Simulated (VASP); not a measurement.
# Cd8OF14 (a cell with a defect) in VASP: single point with LDA

Aim: the single point of Cd8OF14 (a cell with a defect) with LDA.

All numbers are computed with VASP 6.6.1; they aren't measurements. Logs are shortened: lines on timing, memory, paths and dates and some standing lists are left out, and cuts for length are marked.

## (1) The structure

The cell holds a defect, 23 atoms: a = 7.620 Å, b = 7.620 Å, c = 7.620 Å, α = 60.00°, β = 60.00°, γ = 60.00°.

The cell was built by a generator and needn't be a form met in nature.

## (2) Single point, LDA

Contents of INCAR:

```
PREC = Accurate ; ENCUT = 520
EDIFF = 1E-6 ; ISMEAR = -1
SIGMA = 0.02 ; LREAL = Auto
LASPH = T ; NELM = 80
ALGO = Normal ; ISIF = 2
LWAVE = F ; LCHARG = F
NBANDS = 117
```

Contents of KPOINTS:

```
regular mesh
0
Gamma
  2 2 2
```

Contents of POSCAR:

```
Cd8OF14
1.0
    0.0000000000      5.3880000000      5.3880000000
    5.3880000000      0.0000000000      5.3880000000
    5.3880000000      5.3880000000      0.0000000000
Cd O F
8 1 14
Direct
    0.0106707527      0.0106707527     -0.0008352811
    0.0106707527      0.0106707527      0.4794937756
   -0.0043903591      0.4900707409      0.0071598091
    0.0015669399      0.4969293516      0.5007518543
    0.4900707409     -0.0043903591      0.0071598091
    0.4969293516      0.0015669399      0.5007518543
    0.5035813010      0.5035813010      0.0075025369
    0.5035813010      0.5035813010      0.4853348610
    0.1337158186      0.1337158186      0.1162841814
    0.1254925524      0.1254925524      0.6245074476
    0.1429149712      0.6129066424      0.1093529943
    0.1429149712      0.6129066424      0.6348253922
    0.6129066424      0.1429149712      0.1093529943
    0.6129066424      0.1429149712      0.6348253922
    0.6251952155      0.6251952155      0.1248047845
    0.5887366273      0.5887366273      0.6612633727
    0.3735599904      0.3735599904      0.3764400096
    0.3902353233      0.8694526460      0.3804623680
    0.3902353233      0.8694526460      0.8598496627
    0.8694526460      0.3902353233      0.3804623680
    0.8694526460      0.3902353233      0.8598496627
    0.8595196294      0.8595196294      0.3904803706
    0.8750802199      0.8750802199      0.8749197801
```

Potentials or basis: VASP PAW LDA potentials, release 64 (Cd, O, F).

Launch:

```bash
$ cat potpaw_LDA.64/Cd/POTCAR potpaw_LDA.64/O/POTCAR potpaw_LDA.64/F/POTCAR > POTCAR
$ mpirun -np 1 vasp_std > vasp.out
```

OUTCAR:

```text
PREC = Accurate
   ENCUT = 520
   EDIFF = 1E-6
   ISMEAR = -1
   LREAL = Auto
   LASPH = T
   NELM = 80
   ISIF = 2

 ion  position               nearest neighbor table
   1  0.011  0.011  0.999-   9 2.26  10 2.33  19 2.37  21 2.37  22 2.45  23 2.46  11 2.48  13 2.48
                             3 3.63   5 3.63   2 3.66   4 3.75   6 3.75
   2  0.011  0.011  0.479-   9 2.26  10 2.33  18 2.37  20 2.37  22 2.45  23 2.46  12 2.48  14 2.48
                             3 3.63   5 3.63   1 3.66   4 3.75   6 3.75
   3  0.996  0.490  0.007-   9 2.22  15 2.31  12 2.32  11 2.32  20 2.33  21 2.33  23 2.40   2 3.63
                             1 3.63   8 3.70   7 3.70   5 3.77
   4  0.002  0.497  0.501-  21 2.24  20 2.24  22 2.26  10 2.31  17 2.31  12 2.44  11 2.44  16 2.59
                             1 3.75   2 3.75   6 3.77
   5  0.490  0.996  0.007-   9 2.22  15 2.31  14 2.32  13 2.32  18 2.33  19 2.33  23 2.40   2 3.63
                             1 3.63   8 3.70   7 3.70   3 3.77
   6  0.497  0.002  0.501-  19 2.24  18 2.24  22 2.26  10 2.31  17 2.31  14 2.44  13 2.44  16 2.59
                             1 3.75   2 3.75   4 3.77
   7  0.504  0.504  0.008-  16 2.19  15 2.24  11 2.25  13 2.25  19 2.28  21 2.28  17 2.30   8 3.64
                             3 3.70   5 3.70
   8  0.504  0.504  0.485-  16 2.19  15 2.24  12 2.25  14 2.25  18 2.28  20 2.28  17 2.30   7 3.64
                             3 3.70   5 3.70
   9  0.134  0.134  0.116-   3 2.22   5 2.22   2 2.26   1 2.26
  10  0.125  0.125  0.625-   4 2.31   6 2.31   1 2.33   2 2.33
  11  0.143  0.613  0.109-   7 2.25   3 2.32   4 2.44   1 2.48
  12  0.143  0.613  0.635-   8 2.25   3 2.32   4 2.44   2 2.48
  13  0.613  0.143  0.109-   7 2.25   5 2.32   6 2.44   1 2.48
  14  0.613  0.143  0.635-   8 2.25   5 2.32   6 2.44   2 2.48
  15  0.625  0.625  0.125-   8 2.24   7 2.24   3 2.31   5 2.31
  16  0.589  0.589  0.661-   7 2.19   8 2.19   4 2.59   6 2.59
  17  0.374  0.374  0.376-   8 2.30   7 2.30   4 2.31   6 2.31
  18  0.390  0.869  0.380-   6 2.24   8 2.28   5 2.33   2 2.37
  19  0.390  0.869  0.860-   6 2.24   7 2.28   5 2.33   1 2.37
  20  0.869  0.390  0.380-   4 2.24   8 2.28   3 2.33   2 2.37
  21  0.869  0.390  0.860-   4 2.24   7 2.28   3 2.33   1 2.37
  22  0.860  0.860  0.390-   4 2.26   6 2.26   2 2.45   1 2.45
  23  0.875  0.875  0.875-   3 2.40   5 2.40   1 2.46   2 2.46

  LATTYP: Found a face centered cubic cell.
 ALAT       =    10.7760000000

  Lattice vectors:

 A1 = (   0.0000000000,   5.3880000000,   5.3880000000)
 A2 = (   5.3880000000,   0.0000000000,   5.3880000000)
 A3 = (   5.3880000000,   5.3880000000,   0.0000000000)

Analysis of symmetry for initial positions (statically):
=====================================================================
 Subroutine PRICEL returns:
 Original cell was already a primitive cell.

 Routine SETGRP: Setting up the symmetry group for a
 face centered cubic supercell.

 Subroutine GETGRP returns: Found  4 space group operations
 (whereof  2 operations were pure point group operations)
 out of a pool of 48 trial point group operations.

The static configuration has the point symmetry C_1h.
 The point group associated with its full space group is C_2v.

Analysis of symmetry for dynamics (positions and initial velocities):
=====================================================================
 Subroutine PRICEL returns:
 Original cell was already a primitive cell.

 Routine SETGRP: Setting up the symmetry group for a
 face centered cubic supercell.

 Subroutine GETGRP returns: Found  4 space group operations
 (whereof  2 operations were pure point group operations)
 out of a pool of 48 trial point group operations.

The dynamic configuration has the point symmetry C_1h.
 The point group associated with its full space group is C_2v.

 Subroutine INISYM returns: Found  4 space group operations
 (whereof  2 operations are pure point group operations),
 and found     1 'primitive' translations

----------------------------------------------------------------------------------------

                                     Primitive cell

  volume of cell :     312.8331

  direct lattice vectors                    reciprocal lattice vectors
     0.000000000  5.388000000  5.388000000    -0.092798812  0.092798812  0.092798812
     5.388000000  0.000000000  5.388000000     0.092798812 -0.092798812  0.092798812
[... 57 lines left out ...]

 KPOINTS: regular mesh

Automatic generation of k-mesh.
 Grid dimensions read from file:
 generate k-points for:    2    2    2

 Generating k-lattice:

  Cartesian coordinates                     Fractional coordinates (reciprocal lattice)
    -0.046399406  0.046399406  0.046399406     0.500000000  0.000000000  0.000000000
     0.046399406 -0.046399406  0.046399406     0.000000000  0.500000000  0.000000000
     0.046399406  0.046399406 -0.046399406     0.000000000  0.000000000  0.500000000

  Length of vectors
     0.080366129  0.080366129  0.080366129

  Shift w.r.t. Gamma in fractional coordinates (k-lattice)
     0.000000000  0.000000000  0.000000000

 Subroutine IBZKPT returns following result:
 ===========================================

 Found      5 irreducible k-points:

 Following reciprocal coordinates:
            Coordinates               Weight
  0.000000  0.000000  0.000000      1.000000
  0.500000  0.000000  0.000000      2.000000
  0.000000  0.000000  0.500000      2.000000
  0.500000  0.500000  0.000000      1.000000
  0.000000  0.500000  0.500000      2.000000
   k-points           NKPTS =      5   k-points in BZ     NKDIM =      5   number of bands    NBANDS=    117
   number of dos      NEDOS =    301   number of ions     NIONS =     23
   total plane-waves  NPLWV = 216000
   dimension x,y,z NGX =    60 NGY =   60 NGZ =   60
   dimension x,y,z NGXF=   120 NGYF=  120 NGZF=  120
   ions per type =               8   1  14
   NGX,Y,Z   is equivalent  to a cutoff of  13.09, 13.09, 13.09 a.u.
   NGXF,Y,Z  is equivalent  to a cutoff of  26.18, 26.18, 26.18 a.u.
 SYSTEM =  unknown system
   PREC   = accura    normal or accurate (medium, high low for compatibility)
   ISTART =      0    job   : 0-new  1-cont  2-samecut
   ICHARG =      2    charge: 1-file 2-atom 10-const
   ISPIN  =      1    spin polarized calculation?
   LNONCOLLINEAR =      F non collinear calculations
   LSORBIT =      F    spin-orbit coupling
   LASPH  =      T    aspherical Exc in radial PAW
   ENCUT  =  520.0 eV  38.22 Ry    6.18 a.u.  14.17 14.17 14.17*2*pi/ulx,y,z
   NELM   =     80;   NELMIN=  2; NELMDL= -5     # of ELM steps
   EDIFF  = 0.1E-05   stopping-criterion for ELM
   LREAL  =      T    real-space projection
   EDIFFG = 0.1E-04   stopping-criterion for IOM
   NSW    =      0    number of steps for IOM
   IBRION =     -1    ionic relax: 0-MD 1-quasi-New 2-CG
   NFREE  =      0    steps in history (QN), initial steepest desc. (CG)
   ISIF   =      2    stress and relaxation
   ISYM   =      2    0-nonsym 1-usesym 2-fastsym
   POTIM  = 0.5000    time-step for ionic-motion
   TEBEG  =    0.0;   TEEND  =   0.0 temperature during run
   PSTRESS=    0.0 pullay stress
   NELECT =     200.0000    total number of electrons
   NUPDOWN=      -1.0000    fix difference up-down
   EMIN   =  10.00;   EMAX   =-10.00  energy-range for DOS
   EFERMI =   0.00;   METHOD = LEGACY
   ISMEAR =    -1;   SIGMA  =   0.02  broadening in eV -4-tet -1-fermi 0-gaus
   EFERMI_NEDOS =   21; number of points for ismear=-14 and -15
   IALGO  =     38    algorithm
   IMIX   =      4    mixing-type and parameters
     AMIX     =   0.40;   BMIX     =  1.00
     AMIX_MAG =   1.60;   BMIX_MAG =  1.00
  volume/ion in A,a.u.               =      13.60        91.79
  Fermi-wavevector in a.u.,A,eV,Ry     =   1.410308  2.665095 27.061554  1.988968
  Thomas-Fermi vector in A             =   2.532275
   LORBIT       =      0    0 simple, 1 ext, 2 COOP (PROOUT), +10 PAW based schemes
   GGA     = CA    functional components
   LHFCALC =     F    Hartree Fock is set to
   AEXX    =    0.0000 exact exchange contribution
   IVDW    =     0    specifies the selected vdW correction
   LEPSILON=     F    determine dielectric tensor
   LRPA    =     F    only Hartree local field effects (RPA)
 non-spin polarized calculation
  energy-cutoff  :      520.00
  volume of cell :      312.83
 maximum number of plane-waves:      8424
 NGX is ok and might be reduce to    60
   NGX = 29   NGY = 29   NGZ = 29

 number of electron     199.9999968 magnetization

 Free energy of the ion-electron system (eV)
  ---------------------------------------------------
  ext. energy  EPLUGINS =         0.00000000
  ---------------------------------------------------
  free energy    TOTEN  =       -97.26615546 eV

  energy without entropy =      -97.26615546  energy(sigma->0) =      -97.26615546

 E-fermi :  -0.0087     XC(G=0): -10.9491

 val. band max:       -0.5241855753   @ k =   0.0000   0.0000   0.0000
 cond. band min:       0.7859668421   @ k =   0.0000   0.0000   0.0000
 fundamental gap:      1.3101524173
 Fermi energy:        -0.0087049761

 k-point     1 :       0.0000    0.0000    0.0000
  band No.  band energies     occupation
      1     -22.3106      2.00000
      2     -22.0108      2.00000
      3     -21.9054      2.00000
      4     -21.8206      2.00000
      5     -21.7747      2.00000
      6     -21.7335      2.00000
[... 564 lines left out ...]
    111       8.1108      0.00000
    112       8.3185      0.00000
 [bands above 112 left out]

------------------------ aborting loop because EDIFF is reached ----------------------------------------

  FORCE on cell =-STRESS in cart. coord.  units (eV):
  Direction    XX          YY          ZZ          XY          YZ          ZX
  --------------------------------------------------------------------------------------
  -------------------------------------------------------------------------------------
  Total       -7.9472647     -7.9472647     -9.6747482      0.5506753      0.0000000      0.0000000
  in kB      -40.7019772    -40.7019772    -49.5492971      2.8202876      0.0000000      0.0000000
  external PRESSURE =     -43.6510838 kB  Pullay stress =       0.0000000 kB

 VOLUME and BASIS-vectors are now :
 -----------------------------------------------------------------------------
  energy-cutoff  :      520.00
  volume of cell :      312.83
      direct lattice vectors                 reciprocal lattice vectors
     0.000000000  5.388000000  5.388000000    -0.092798812  0.092798812  0.092798812
     5.388000000  0.000000000  5.388000000     0.092798812 -0.092798812  0.092798812
     5.388000000  5.388000000  0.000000000     0.092798812  0.092798812 -0.092798812

 POSITION                                       TOTAL-FORCE (eV/Angst)
 -----------------------------------------------------------------------------------
      5.44099      5.44099      0.11499        -0.020158     -0.020158     -0.060669
      2.64101      2.64101      0.11499         0.020158      0.020158     -0.060669
      2.67908      5.40292      8.00485        -0.001159      0.001159      0.042761
      5.37551      2.70649      2.68590         0.012549     -0.012549      0.022541
      5.40292      2.67908      8.00485         0.001159     -0.001159      0.042761
      2.70649      5.37551      2.68590        -0.012549      0.012549      0.022541
[... 15 lines left out ...]
      6.73500      6.73500      9.26218         0.000000      0.000000      0.019093
      9.42900      9.42900      9.42986         0.000000      0.000000      0.013010
 -----------------------------------------------------------------------------------
    total drift:                                0.000003      0.000003     -0.001903

  FREE ENERGIE OF THE ION-ELECTRON SYSTEM (eV)
  ---------------------------------------------------
  free  energy   TOTEN  =       -97.2661554583 eV

  energy  without entropy=      -97.2661554583  energy(sigma->0) =      -97.26615546
```

Wall time 4 min (1 thread of Intel Xeon Platinum 8559C (Emerald Rapids), shared host); peak memory 0.43 GiB.

Results:

| Quantity | Value |
| --- | --- |
| Free energy | -97.2662 eV |
| Pressure | -4.4 GPa |
| Largest force | 0.067 eV/Å |
| Band gap on the k mesh | 1.31 eV, direct |

Forces in eV/Å, atoms in the order of the input:
```
Cd  -0.020 -0.020 -0.061
Cd   0.020  0.020 -0.061
Cd  -0.001  0.001  0.043
Cd   0.013 -0.013  0.023
Cd   0.001 -0.001  0.043
Cd  -0.013  0.013  0.023
Cd   0.009  0.009 -0.036
Cd  -0.009 -0.009 -0.036
O    0.000  0.000  0.010
F    0.000  0.000 -0.019
F    0.032 -0.024  0.000
F    0.024 -0.032  0.000
F   -0.024  0.032  0.000
F   -0.032  0.024  0.000
F    0.000  0.000  0.037
F    0.000  0.000  0.063
F    0.000  0.000 -0.010
F   -0.003 -0.011 -0.013
F    0.011  0.003 -0.013
F   -0.011 -0.003 -0.013
F    0.003  0.011 -0.013
F    0.000  0.000  0.019
F    0.000  0.000  0.013
```

Stress tensor (GPa, compression positive):
```
-4.07  0.28  0.00
 0.28 -4.07  0.00
 0.00  0.00 -4.95
```

Levels at points of the mesh, in eV from the valence-band top:
```
           k point  band 97  band 98  band 99  band 100  band 101  band 102  band 103  band 104
(0.00, 0.00, 0.00)    -1.26    -0.22    -0.02      0.00      1.31      5.37      5.43      5.49
(0.50, 0.00, 0.00)    -1.28    -0.43    -0.15     -0.06      3.10      3.40      5.44      5.64
(0.00, 0.00, 0.50)    -1.36    -0.41    -0.16     -0.08      3.16      3.33      5.48      5.64
(0.50, 0.50, 0.00)    -1.34    -0.46    -0.09     -0.07      3.50      3.74      4.71      5.15
(0.00, 0.50, 0.50)    -1.33    -0.34    -0.18     -0.06      3.37      3.78      4.84      4.94
```

Caveat: the k mesh is coarse (spacing up to 0.50 Å⁻¹), so the values aren't converged. A hybrid or GW would open this gap; LDA tends to underestimate it.
